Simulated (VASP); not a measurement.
# ScCo (Pm-3m) in VASP: a series of runs

The runs below take ScCo through single point, relaxation of cell and atoms, with PBEsol.

All numbers are computed with VASP 6.6.1; they aren't measurements. Logs are shortened: lines on timing, memory, paths and dates and some standing lists are left out, and cuts for length are marked.

**1. The cell of the first run**

The structure is cubic, space group Pm-3m (No. 221). The conventional cell has a = 3.072 Å, b = 3.072 Å, c = 3.072 Å, α = 90.00°, β = 90.00°, γ = 90.00°. Sc (site symmetry m-3m) has 8 Co at 2.66 Å and 6 Sc at 3.07 Å within 3.5 Å. Within 3.5 Å of Co (site symmetry m-3m) lie 8 Sc at 2.66 Å and 6 Co at 3.07 Å.

**2. Single point, PBEsol, collinear spin, ferromagnetic start**

File INCAR:

```
  ALGO = Normal
  EDIFF = 1E-6
  ENCUT = 520
  GGA = PS
  ISIF = 2
  ISMEAR = 0
  ISPIN = 2
  LASPH = True
  LCHARG = False
  LMAXMIX = 4
  LORBIT = 11
  LREAL = False
  LWAVE = False
  MAGMOM = 0 0.35
  NBANDS = 21
  NELM = 150
  PREC = Accurate
  SIGMA = 0.1
```

File KPOINTS:

```
k-points
0
Gamma
  14 14 14
```

File POSCAR:

```
ScCo
1.0
    3.0716768987      0.0000000000      0.0000000000
    0.0000000000      3.0716768987      0.0000000000
    0.0000000000      0.0000000000      3.0716768987
Sc Co
1 1
Direct
    0.5000000000      0.5000000000      0.5000000000
    0.0000000000      0.0000000000      0.0000000000
```

Potentials or basis: VASP PAW PBE potentials, release 64 (Sc_sv, Co).

Run with:

```console
> cat potpaw_PBE.64/Sc_sv/POTCAR potpaw_PBE.64/Co/POTCAR > POTCAR
> mpirun -np 1 vasp_std > vasp.out
```

OUTCAR:

```text
EDIFF = 1E-6
   ENCUT = 520
   GGA = PS
   ISIF = 2
   ISMEAR = 0
   ISPIN = 2
   LASPH = True
   LORBIT = 11
   LREAL = False
   NELM = 150
   PREC = Accurate

 ion  position               nearest neighbor table
   1  0.500  0.500  0.500-   2 2.66   2 2.66   2 2.66   2 2.66   2 2.66   2 2.66   2 2.66   2 2.66

   2  0.000  0.000  0.000-   1 2.66   1 2.66   1 2.66   1 2.66   1 2.66   1 2.66   1 2.66   1 2.66

  LATTYP: Found a simple cubic cell.
 ALAT       =     3.0716768987

  Lattice vectors:

 A1 = (   3.0716768987,   0.0000000000,   0.0000000000)
 A2 = (   0.0000000000,   3.0716768987,   0.0000000000)
 A3 = (   0.0000000000,   0.0000000000,   3.0716768987)

Analysis of symmetry for initial positions (statically):
=====================================================================
 Subroutine PRICEL returns:
 Original cell was already a primitive cell.

 Routine SETGRP: Setting up the symmetry group for a
 simple cubic supercell.

 Subroutine GETGRP returns: Found 48 space group operations
 (whereof 48 operations were pure point group operations)
 out of a pool of 48 trial point group operations.

The static configuration has the point symmetry O_h .

Analysis of symmetry for dynamics (positions and initial velocities):
=====================================================================
 Subroutine PRICEL returns:
 Original cell was already a primitive cell.

 Routine SETGRP: Setting up the symmetry group for a
 simple cubic supercell.

 Subroutine GETGRP returns: Found 48 space group operations
 (whereof 48 operations were pure point group operations)
 out of a pool of 48 trial point group operations.

The dynamic configuration has the point symmetry O_h .

Analysis of structural, dynamic, and magnetic symmetry:
=====================================================================
 Subroutine PRICEL returns:
 Original cell was already a primitive cell.

 Routine SETGRP: Setting up the symmetry group for a
 simple cubic supercell.

 Subroutine GETGRP returns: Found 48 space group operations
 (whereof 48 operations were pure point group operations)
 out of a pool of 48 trial point group operations.

The overall configuration has the point symmetry O_h .

 Subroutine INISYM returns: Found 48 space group operations
 (whereof 48 operations are pure point group operations),
 and found     1 'primitive' translations

[... 116 lines left out ...]
  Fermi-wavevector in a.u.,A,eV,Ry     =   1.446692  2.733851 28.475860  2.092917
  Thomas-Fermi vector in A             =   2.564731
   LORBIT       =     11    0 simple, 1 ext, 2 COOP (PROOUT), +10 PAW based schemes
   GGA     = PS    functional components
   LHFCALC =     F    Hartree Fock is set to
   AEXX    =    0.0000 exact exchange contribution
   IVDW    =     0    specifies the selected vdW correction
   LEPSILON=     F    determine dielectric tensor
   LRPA    =     F    only Hartree local field effects (RPA)
 spin polarized calculation
 Gauss-broadening in eV      SIGMA  =   0.10
  energy-cutoff  :      520.00
  volume of cell :       28.98
 maximum number of plane-waves:       804
 NGX is ok and might be reduce to    24
   NGX = 11   NGY = 11   NGZ = 11

 number of electron      20.0000009 magnetization      -0.0199911

 number of electron      20.0000009 magnetization       0.0069658

 Free energy of the ion-electron system (eV)
  ---------------------------------------------------
  ext. energy  EPLUGINS =         0.00000000
  ---------------------------------------------------
  free energy    TOTEN  =       -15.07115728 eV

  energy without entropy =      -15.06590422  energy(sigma->0) =      -15.06853075

 E-fermi :   7.0449     XC(G=0): -12.1984

 val. band max:        7.0432288746   @ k =   0.5000   0.4286   0.4286
 cond. band min:       7.0493466160   @ k =   0.4286   0.4286   0.4286
 fundamental gap:      0.0061177414
 Fermi energy:         7.0448522461

 spin component 1

 k-point     1 :       0.0000    0.0000    0.0000
  band No.  band energies     occupation
      1     -41.4398      1.00000
      2     -20.0084      1.00000
      3     -20.0084      1.00000
      4     -20.0084      1.00000
      5       0.2685      1.00000
      6       4.0426      1.00000
[... 565 lines left out ...]
     20      23.0039      0.00000
     21      25.0481      0.00000

 [... further k-points ...]

 spin component 2

 k-point     1 :       0.0000    0.0000    0.0000
  band No.  band energies     occupation
      1     -41.4424      1.00000
      2     -20.0111      1.00000
      3     -20.0111      1.00000
      4     -20.0111      1.00000
      5       0.2653      1.00000
      6       4.0515      1.00000
[... 565 lines left out ...]
     20      23.0015      0.00000
     21      25.0436      0.00000

 [... further k-points ...]

------------------------ aborting loop because EDIFF is reached ----------------------------------------

  FORCE on cell =-STRESS in cart. coord.  units (eV):
  Direction    XX          YY          ZZ          XY          YZ          ZX
  --------------------------------------------------------------------------------------
  -------------------------------------------------------------------------------------
  Total        0.0353191      0.0353191      0.0353191      0.0000000     -0.0000000     -0.0000000
  in kB        1.9525102      1.9525102      1.9525102      0.0000000     -0.0000000     -0.0000000
  external PRESSURE =       1.9525102 kB  Pullay stress =       0.0000000 kB

 VOLUME and BASIS-vectors are now :
 -----------------------------------------------------------------------------
  energy-cutoff  :      520.00
  volume of cell :       28.98
      direct lattice vectors                 reciprocal lattice vectors
     3.071676899  0.000000000  0.000000000     0.325555074  0.000000000  0.000000000
     0.000000000  3.071676899  0.000000000     0.000000000  0.325555074  0.000000000
     0.000000000  0.000000000  3.071676899     0.000000000  0.000000000  0.325555074

 POSITION                                       TOTAL-FORCE (eV/Angst)
 -----------------------------------------------------------------------------------
      1.53584      1.53584      1.53584         0.000000      0.000000      0.000000
      0.00000      0.00000      0.00000         0.000000      0.000000      0.000000
 -----------------------------------------------------------------------------------
    total drift:                                0.000000      0.000000     -0.000000

  FREE ENERGIE OF THE ION-ELECTRON SYSTEM (eV)
  ---------------------------------------------------
  free  energy   TOTEN  =       -15.0711572774 eV

  energy  without entropy=      -15.0659042174  energy(sigma->0) =      -15.06853075

 total charge

# of ion       s       p       d       tot
------------------------------------------
    1        2.302   6.209   1.172   9.683
    2        0.505   0.357   7.399   8.262
--------------------------------------------------
tot          2.807   6.566   8.571  17.945

 magnetization (x)

# of ion       s       p       d       tot
------------------------------------------
    1       -0.000  -0.001  -0.003  -0.004
    2        0.000  -0.001   0.013   0.012
--------------------------------------------------
tot          0.000  -0.001   0.010   0.009
```

OSZICAR:

```text
N       E                     dE             d eps       ncg     rms          rms(c)
DAV:   1     0.172800854273E+03    0.17280E+03   -0.89937E+03 10360   0.110E+03
DAV:   2    -0.104632699062E+02   -0.18326E+03   -0.17580E+03 10085   0.318E+02
DAV:   3    -0.167597886677E+02   -0.62965E+01   -0.62051E+01 11682   0.781E+01
DAV:   4    -0.169085384341E+02   -0.14875E+00   -0.14863E+00 13357   0.105E+01
DAV:   5    -0.169143661834E+02   -0.58277E-02   -0.58274E-02 13241   0.191E+00    0.147E+01
DAV:   6    -0.202253725123E+02   -0.33110E+01   -0.33238E+01 11780   0.553E+01    0.186E+01
DAV:   7    -0.152272610363E+02    0.49981E+01   -0.12037E+01 12633   0.392E+01    0.413E+00
DAV:   8    -0.150826510046E+02    0.14461E+00   -0.35922E-01 16246   0.631E+00    0.128E+00
DAV:   9    -0.150723399686E+02    0.10311E-01   -0.20635E-02 14505   0.137E+00    0.554E-01
DAV:  10    -0.150711790358E+02    0.11609E-02   -0.26289E-03 15200   0.474E-01    0.147E-01
DAV:  11    -0.150711579838E+02    0.21052E-04   -0.18826E-04 15672   0.137E-01    0.690E-02
DAV:  12    -0.150711588581E+02   -0.87433E-06   -0.20912E-05 15143   0.405E-02    0.272E-02
DAV:  13    -0.150711574553E+02    0.14028E-05   -0.19350E-05 12840   0.437E-02    0.106E-02
DAV:  14    -0.150711572774E+02    0.17786E-06   -0.19222E-06  5949   0.133E-02
   1 F= -.15071157E+02 E0= -.15068531E+02  d E =-.525306E-02  mag=     0.0067
```

stdout:

```text
POSCAR found type information on POSCAR ScCo
 POSCAR found :  2 types and       2 ions
 scaLAPACK will be used
 -----------------------------------------------------------------------------
|                                                                             |
|                                                                             |
|     You enforced a specific xc type in the INCAR file but a different       |
|     I HOPE YOU KNOW WHAT YOU ARE DOING!                                     |
|                                                                             |
 -----------------------------------------------------------------------------

 LDA part: xc-table for (Slater+PW92), standard interpolation
 POSCAR, INCAR and KPOINTS ok, starting setup
 FFT: planning ... GRIDC
 FFT: planning ... GRID_SOFT
 FFT: planning ... GRID
 WAVECAR not read
 entering main loop
```

Wall time 50 s (1 thread of Intel Xeon 6975P-C (Granite Rapids), shared host); peak memory 0.23 GiB.

What came out:

| Item | Value |
| --- | --- |
| Free energy | -15.0712 eV |
| Pressure | 0.2 GPa |
| Band gap on the k mesh | zero (filled and empty bands overlap) |
| Net moment | 0.01 μB per cell |
| Valence electrons inside the program's atomic spheres | Sc 9.68; Co 8.26 |

Caveat: the PAW data sets were made with another functional, which shifts forces and pressure a little.

**3. Relaxation of cell and atoms, PBEsol, collinear spin, ferromagnetic start**

This run uses another cell than the first one, of 15.20 Å³/atom.

File INCAR:

```
PREC = Accurate
ENCUT = 600
EDIFF = 1E-6
ISMEAR = 0
SIGMA = 0.1
LREAL = False
LASPH = True
NELM = 150
ALGO = Normal
ISIF = 3
LWAVE = False
LCHARG = False
ISPIN = 2
MAGMOM = 0 0.35
LORBIT = 11
LMAXMIX = 4
GGA = PS
IBRION = 2
NSW = 70
EDIFFG = -0.005
```

File KPOINTS:

```
regular mesh
0
Gamma
  14 14 14
```

File POSCAR:

```
ScCo
1.0
    3.1206688852      0.0000000000      0.0000000000
    0.0000000000      3.1206688852      0.0000000000
    0.0000000000      0.0000000000      3.1206688852
Sc Co
1 1
Direct
    0.5000000000      0.5000000000      0.5000000000
    0.0000000000      0.0000000000      0.0000000000
```

Potentials or basis: VASP PAW PBE potentials, release 64 (Sc_sv, Co).

Run with:

```console
> cat potpaw_PBE.64/Sc_sv/POTCAR potpaw_PBE.64/Co/POTCAR > POTCAR
> mpirun -np 1 vasp_std > vasp.out
```

Wall time 3.1 min (1 thread of Intel Xeon 6975P-C (Granite Rapids), shared host); peak memory 0.26 GiB.

The run converged. Its results:

| Property | Result |
| --- | --- |
| Free energy | -15.0722 eV |
| Relaxed volume | 14.51 Å³/atom |
| Relaxed cell | a = 3.073 Å, b = 3.073 Å, c = 3.073 Å, α = 90.00°, β = 90.00°, γ = 90.00° |
| Space group after relaxing (to 0.1 Å) | Pm-3m (No. 221) |
| Energy gained by relaxing | 12.3 meV/atom |
| Ionic steps | 3 |
| Pressure after relaxing | 0.0 GPa |
| Band gap on the k mesh | zero (filled and empty bands overlap) |
| Net moment | 0.00 μB per cell |
| Valence electrons inside the program's atomic spheres | Sc 9.68; Co 8.26 |

The path:
```tsv
step	energy change (eV)	largest force (eV/Å)	pressure (GPa)	volume (Å³)
1	0.0000	0.0000	-5.46	30.39
2	-0.0137	0.0000	4.01	28.17
3	-0.0246	0.0000	-0.05	29.03
```

Final structure:
```
Sc Co
1.0
     3.07320    0.00000    0.00000
     0.00000    3.07320    0.00000
     0.00000    0.00000    3.07320
Sc Co
1 1
Direct
  0.50000 0.50000 0.50000
  0.00000 0.00000 0.00000
```

Levels at points of the mesh, in eV from the Fermi level:
Spin up:
| k point | band 8 | band 9 | band 10 | band 11 | band 12 | band 13 |
| --- | --- | --- | --- | --- | --- | --- |
| (0.00, 0.00, 0.00) | -0.91 | -0.91 | -0.91 | 1.87 | 1.87 | 4.60 |
| (0.50, 0.00, 0.00) | -1.04 | -1.04 | -0.63 | 0.35 | 0.66 | 2.20 |
| (0.50, 0.50, 0.00) | -1.69 | -0.30 | 0.31 | 1.25 | 1.25 | 2.44 |
| (0.50, 0.50, 0.50) | -1.13 | -1.13 | -1.13 | -0.27 | -0.27 | 5.30 |
Spin down:
```
           k point  band 8  band 9  band 10  band 11  band 12  band 13
(0.00, 0.00, 0.00)   -0.91   -0.91    -0.91     1.87     1.87     4.60
(0.50, 0.00, 0.00)   -1.04   -1.04    -0.63     0.35     0.66     2.20
(0.50, 0.50, 0.00)   -1.69   -0.30     0.31     1.25     1.25     2.44
(0.50, 0.50, 0.50)   -1.13   -1.13    -1.13    -0.27    -0.27     5.30
```

Caveat: the PAW data sets were made with another functional, which shifts forces and pressure a little.
